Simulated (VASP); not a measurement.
# CaAu3 (Fm-3m) in VASP: single point with LDA

Aim: the single point of CaAu3 with LDA.

All numbers are computed with VASP 6.6.1; they aren't measurements. Logs are shortened: lines on timing, memory, paths and dates and some standing lists are left out, and cuts for length are marked.

## 1. The cell of the first run

It takes space group Fm-3m (No. 225, cubic). Conventional cell: a = 6.864 Å, b = 6.864 Å, c = 6.864 Å, α = 90.00°, β = 90.00°, γ = 90.00°. Ca (site symmetry m-3m) has 14 Au at 2.97 to 3.43 Å within 3.9 Å. Au (site symmetry -43m) has 4 Ca at 2.97 Å and 10 Au at 2.97 to 3.43 Å within 3.9 Å. Within 3.9 Å of Au (site symmetry m-3m) lie 8 Au at 2.97 Å and 6 Ca at 3.43 Å.

## 2. Single point, LDA

File INCAR:

```
SYSTEM = CaAu3
PREC = Accurate
ENCUT = 500
EDIFF = 1E-6
ISMEAR = 1
SIGMA = 0.15
LREAL = .FALSE.
LASPH = .TRUE.
NELM = 120
ALGO = Normal
ISIF = 2
LWAVE = .FALSE.
LCHARG = .FALSE.
NBANDS = 30
GGA_COMPAT = .FALSE.
```

File KPOINTS:

```
regular mesh
0
G
  7 7 7
  0 0 0
```

File POSCAR:

```
CaAu3
1.0
    0.0000000000      3.4318320000      3.4318320000
    3.4318320000      0.0000000000      3.4318320000
    3.4318320000      3.4318320000      0.0000000000
Ca Au
1 3
Direct
    0.0000000000      0.0000000000      0.0000000000
    0.2500000000      0.2500000000      0.2500000000
    0.7500000000      0.7500000000      0.7500000000
    0.5000000000      0.5000000000      0.5000000000
```

Potentials or basis: VASP PAW LDA potentials, release 64 (Ca_sv, Au).

Launch:

```sh
$ cat potpaw_LDA.64/Ca_sv/POTCAR potpaw_LDA.64/Au/POTCAR > POTCAR
$ mpirun -np 1 vasp_std > vasp.out
```

OUTCAR:

```text
SYSTEM = CaAu3
   PREC = Accurate
   ENCUT = 500
   EDIFF = 1E-6
   ISMEAR = 1
   LREAL = .FALSE.
   LASPH = .TRUE.
   NELM = 120
   ISIF = 2

 ion  position               nearest neighbor table
   1  0.000  0.000  0.000-   3 2.97   3 2.97   3 2.97   2 2.97   3 2.97   2 2.97   2 2.97   2 2.97

   2  0.250  0.250  0.250-   1 2.97   1 2.97   1 2.97   1 2.97   4 2.97   4 2.97   4 2.97   4 2.97
                             3 3.43   3 3.43   3 3.43   3 3.43   3 3.43   3 3.43
   3  0.750  0.750  0.750-   4 2.97   4 2.97   4 2.97   1 2.97   4 2.97   1 2.97   1 2.97   1 2.97
                             2 3.43   2 3.43   2 3.43   2 3.43   2 3.43   2 3.43
   4  0.500  0.500  0.500-   2 2.97   2 2.97   2 2.97   2 2.97   3 2.97   3 2.97   3 2.97   3 2.97

  LATTYP: Found a face centered cubic cell.
 ALAT       =     6.8636640000

  Lattice vectors:

 A1 = (   0.0000000000,   3.4318320000,   3.4318320000)
 A2 = (   3.4318320000,   0.0000000000,   3.4318320000)
 A3 = (   3.4318320000,   3.4318320000,   0.0000000000)

Analysis of symmetry for initial positions (statically):
=====================================================================
 Subroutine PRICEL returns:
 Original cell was already a primitive cell.

 Routine SETGRP: Setting up the symmetry group for a
 face centered cubic supercell.

 Subroutine GETGRP returns: Found 48 space group operations
 (whereof 48 operations were pure point group operations)
 out of a pool of 48 trial point group operations.

The static configuration has the point symmetry O_h .

Analysis of symmetry for dynamics (positions and initial velocities):
=====================================================================
 Subroutine PRICEL returns:
 Original cell was already a primitive cell.

 Routine SETGRP: Setting up the symmetry group for a
 face centered cubic supercell.

 Subroutine GETGRP returns: Found 48 space group operations
 (whereof 48 operations were pure point group operations)
 out of a pool of 48 trial point group operations.

The dynamic configuration has the point symmetry O_h .

 Subroutine INISYM returns: Found 48 space group operations
 (whereof 48 operations are pure point group operations),
 and found     1 'primitive' translations

----------------------------------------------------------------------------------------

                                     Primitive cell

  volume of cell :      80.8366

  direct lattice vectors                    reciprocal lattice vectors
     0.000000000  3.431832000  3.431832000    -0.145694778  0.145694778  0.145694778
     3.431832000  0.000000000  3.431832000     0.145694778 -0.145694778  0.145694778
     3.431832000  3.431832000  0.000000000     0.145694778  0.145694778 -0.145694778

  length of vectors
     4.853343358  4.853343358  4.853343358     0.252350757  0.252350757  0.252350757

  position of ions in fractional coordinates (direct lattice)
     0.000000000  0.000000000  0.000000000
     0.250000000  0.250000000  0.250000000
     0.750000000  0.750000000  0.750000000
     0.500000000  0.500000000  0.500000000

  ion indices of the primitive-cell ions
   primitive index   ion index
                 1           1
                 2           2
                 3           3
                 4           4

----------------------------------------------------------------------------------------

 KPOINTS: regular mesh

Automatic generation of k-mesh.
 Grid dimensions read from file:
 generate k-points for:    7    7    7

 Generating k-lattice:

  Cartesian coordinates                     Fractional coordinates (reciprocal lattice)
    -0.020813540  0.020813540  0.020813540     0.142857143  0.000000000  0.000000000
     0.020813540 -0.020813540  0.020813540     0.000000000  0.142857143  0.000000000
     0.020813540  0.020813540 -0.020813540     0.000000000  0.000000000  0.142857143

  Length of vectors
     0.036050108  0.036050108  0.036050108

  Shift w.r.t. Gamma in fractional coordinates (k-lattice)
     0.000000000  0.000000000  0.000000000

 Subroutine IBZKPT returns following result:
 ===========================================

 Found     20 irreducible k-points:

 Following reciprocal coordinates:
            Coordinates               Weight
  0.000000  0.000000  0.000000      1.000000
  0.142857  0.000000  0.000000      8.000000
  0.285714  0.000000  0.000000      8.000000
  0.428571  0.000000  0.000000      8.000000
  0.142857  0.142857  0.000000      6.000000
  0.285714  0.142857  0.000000     24.000000
[... 12 lines left out ...]
 -0.428571  0.428571  0.142857     24.000000
 -0.285714  0.428571  0.142857     24.000000
   k-points           NKPTS =     20   k-points in BZ     NKDIM =     20   number of bands    NBANDS=     30
   number of dos      NEDOS =    301   number of ions     NIONS =      4
   total plane-waves  NPLWV =  46656
   dimension x,y,z NGX =    36 NGY =   36 NGZ =   36
   dimension x,y,z NGXF=    72 NGYF=   72 NGZF=   72
   ions per type =               1   3
   NGX,Y,Z   is equivalent  to a cutoff of  12.33, 12.33, 12.33 a.u.
   NGXF,Y,Z  is equivalent  to a cutoff of  24.66, 24.66, 24.66 a.u.
 SYSTEM =  CaAu3
   PREC   = accura    normal or accurate (medium, high low for compatibility)
   ISTART =      0    job   : 0-new  1-cont  2-samecut
   ICHARG =      2    charge: 1-file 2-atom 10-const
   ISPIN  =      1    spin polarized calculation?
   LNONCOLLINEAR =      F non collinear calculations
   LSORBIT =      F    spin-orbit coupling
   LASPH  =      T    aspherical Exc in radial PAW
   ENCUT  =  500.0 eV  36.75 Ry    6.06 a.u.   8.85  8.85  8.85*2*pi/ulx,y,z
   NELM   =    120;   NELMIN=  2; NELMDL= -5     # of ELM steps
   EDIFF  = 0.1E-05   stopping-criterion for ELM
   LREAL  =      F    real-space projection
   EDIFFG = 0.1E-04   stopping-criterion for IOM
   NSW    =      0    number of steps for IOM
   IBRION =     -1    ionic relax: 0-MD 1-quasi-New 2-CG
   NFREE  =      0    steps in history (QN), initial steepest desc. (CG)
   ISIF   =      2    stress and relaxation
   ISYM   =      2    0-nonsym 1-usesym 2-fastsym
   POTIM  = 0.5000    time-step for ionic-motion
   TEBEG  =    0.0;   TEEND  =   0.0 temperature during run
   PSTRESS=    0.0 pullay stress
   NELECT =      43.0000    total number of electrons
   NUPDOWN=      -1.0000    fix difference up-down
   EMIN   =  10.00;   EMAX   =-10.00  energy-range for DOS
   EFERMI =   0.00;   METHOD = LEGACY
   ISMEAR =     1;   SIGMA  =   0.15  broadening in eV -4-tet -1-fermi 0-gaus
   EFERMI_NEDOS =   21; number of points for ismear=-14 and -15
   IALGO  =     38    algorithm
   IMIX   =      4    mixing-type and parameters
     AMIX     =   0.40;   BMIX     =  1.00
     AMIX_MAG =   1.60;   BMIX_MAG =  1.00
  volume/ion in A,a.u.               =      20.21       136.38
  Fermi-wavevector in a.u.,A,eV,Ry     =   1.326462  2.506651 23.939487  1.759503
  Thomas-Fermi vector in A             =   2.455847
   LORBIT       =      0    0 simple, 1 ext, 2 COOP (PROOUT), +10 PAW based schemes
   GGA     = CA    functional components
   LHFCALC =     F    Hartree Fock is set to
   AEXX    =    0.0000 exact exchange contribution
   IVDW    =     0    specifies the selected vdW correction
   LEPSILON=     F    determine dielectric tensor
   LRPA    =     F    only Hartree local field effects (RPA)
 non-spin polarized calculation
 Methfessel and Paxton  Order N= 1 SIGMA  =   0.15
  energy-cutoff  :      500.00
  volume of cell :       80.84
 maximum number of plane-waves:      2085
   NGX = 17   NGY = 17   NGZ = 17

 number of electron      43.0000005 magnetization

 Free energy of the ion-electron system (eV)
  ---------------------------------------------------
  ext. energy  EPLUGINS =         0.00000000
  ---------------------------------------------------
  free energy    TOTEN  =       -17.45354555 eV

  energy without entropy =      -17.45259858  energy(sigma->0) =      -17.45322989

 E-fermi :   6.4913     XC(G=0): -11.6714

 val. band max:        6.3437946865   @ k =   0.4286   0.2857   0.0000
 cond. band min:       6.5118059315   @ k =  -0.1429   0.1429   0.0000
 fundamental gap:      0.1680112450
 Fermi energy:         6.4912532082

 k-point     1 :       0.0000    0.0000    0.0000
  band No.  band energies     occupation
      1     -33.2644      2.00000
      2     -14.6422      2.00000
      3     -14.6422      2.00000
      4     -14.6422      2.00000
      5      -1.3397      2.00000
      6       1.0922      2.00000
[... 22 lines left out ...]
     29      12.2497      0.00000
     30      12.2497      0.00000

 k-point     2 :       0.1429    0.0000    0.0000
  band No.  band energies     occupation
      1     -33.2642      2.00000
      2     -14.6463      2.00000
      3     -14.6424      2.00000
      4     -14.6424      2.00000
      5      -1.0982      2.00000
      6       1.1970      2.00000
[... 22 lines left out ...]
     29      12.9169      0.00000
     30      13.1398      0.00000

 k-point     3 :       0.2857    0.0000    0.0000
  band No.  band energies     occupation
      1     -33.2636      2.00000
      2     -14.6556      2.00000
      3     -14.6430      2.00000
      4     -14.6430      2.00000
      5      -0.4386      2.00000
      6       1.4784      2.00000
[... 22 lines left out ...]
     29      13.1582      0.00000
     30      13.1582      0.00000

 k-point     4 :       0.4286    0.0000    0.0000
  band No.  band energies     occupation
      1     -33.2632      2.00000
      2     -14.6628      2.00000
      3     -14.6435      2.00000
      4     -14.6435      2.00000
      5       0.3875      2.00000
      6       1.5414      2.00000
[... 22 lines left out ...]
     29      12.5720      0.00000
     30      14.0617      0.00000

 k-point     5 :       0.1429    0.1429    0.0000
  band No.  band energies     occupation
      1     -33.2641      2.00000
      2     -14.6476      2.00000
      3     -14.6425      2.00000
      4     -14.6425      2.00000
      5      -1.0177      2.00000
      6       1.2048      2.00000
[... 22 lines left out ...]
     29      12.9806      0.00000
     30      13.0611      0.00000
[... 394 lines left out ...]
     29      12.6355      0.00000
     30      12.7379      0.00000

 k-point    18 :      -0.4286    0.2857    0.1429
  band No.  band energies     occupation
      1     -33.2629      2.00000
      2     -14.6587      2.00000
      3     -14.6496      2.00000
      4     -14.6440      2.00000
      5       0.6236      2.00000
      6       1.1594      2.00000
[... 22 lines left out ...]
     29      12.3027      0.00000
     30      14.2002      0.00000

 k-point    19 :      -0.4286    0.4286    0.1429
  band No.  band energies     occupation
      1     -33.2628      2.00000
      2     -14.6611      2.00000
      3     -14.6476      2.00000
      4     -14.6444      2.00000
      5       0.7981      2.00000
      6       0.9142      2.00000
[... 22 lines left out ...]
     29      12.7239      0.00000
     30      13.8607      0.00000

 k-point    20 :      -0.2857    0.4286    0.1429
  band No.  band energies     occupation
      1     -33.2627      2.00000
      2     -14.6564      2.00000
      3     -14.6531      2.00000
      4     -14.6446      2.00000
      5       0.8350      2.00000
      6       1.0844      2.00000
[... 22 lines left out ...]
     29      12.9982      0.00000
     30      14.8942      0.00000

------------------------ aborting loop because EDIFF is reached ----------------------------------------

  FORCE on cell =-STRESS in cart. coord.  units (eV):
  Direction    XX          YY          ZZ          XY          YZ          ZX
  --------------------------------------------------------------------------------------
  -------------------------------------------------------------------------------------
  Total       -3.4326620     -3.4326620     -3.4326620      0.0000000      0.0000000      0.0000000
  in kB      -68.0351861    -68.0351861    -68.0351861      0.0000000      0.0000000      0.0000000
  external PRESSURE =     -68.0351861 kB  Pullay stress =       0.0000000 kB

 VOLUME and BASIS-vectors are now :
 -----------------------------------------------------------------------------
  energy-cutoff  :      500.00
  volume of cell :       80.84
      direct lattice vectors                 reciprocal lattice vectors
     0.000000000  3.431832000  3.431832000    -0.145694778  0.145694778  0.145694778
     3.431832000  0.000000000  3.431832000     0.145694778 -0.145694778  0.145694778
     3.431832000  3.431832000  0.000000000     0.145694778  0.145694778 -0.145694778

 POSITION                                       TOTAL-FORCE (eV/Angst)
 -----------------------------------------------------------------------------------
      0.00000      0.00000      0.00000         0.000000     -0.000000     -0.000000
      1.71592      1.71592      1.71592        -0.000000     -0.000000     -0.000000
      5.14775      5.14775      5.14775         0.000000      0.000000      0.000000
      3.43183      3.43183      3.43183         0.000000     -0.000000     -0.000000
 -----------------------------------------------------------------------------------
    total drift:                                0.000000      0.000000      0.000000

  FREE ENERGIE OF THE ION-ELECTRON SYSTEM (eV)
  ---------------------------------------------------
  free  energy   TOTEN  =       -17.4535455458 eV

  energy  without entropy=      -17.4525985804  energy(sigma->0) =      -17.45322989
```

Run time: 37 s. Hardware: 1 thread of Intel Xeon 8481C, shared host; peak memory 0.19 GiB.

Results:

| Property | Result |
| --- | --- |
| Free energy | -17.4535 eV |
| Pressure | -6.8 GPa |
| Band gap on the k mesh | zero (an odd number of electrons rules out a gap without spin polarisation) |

Levels at points of the mesh, in eV from the Fermi level:
```csv
k point,band 19,band 20,band 21,band 22,band 23,band 24
"(0.00, 0.00, 0.00)",-2.73,-2.73,1.81,2.42,2.42,2.42
```

Caveat: the cell stands under tension; spin-orbit coupling is left out, which moves the levels of the heavy elements.

The gap in the log of VASP goes by the Fermi energy; the results here count the filled bands.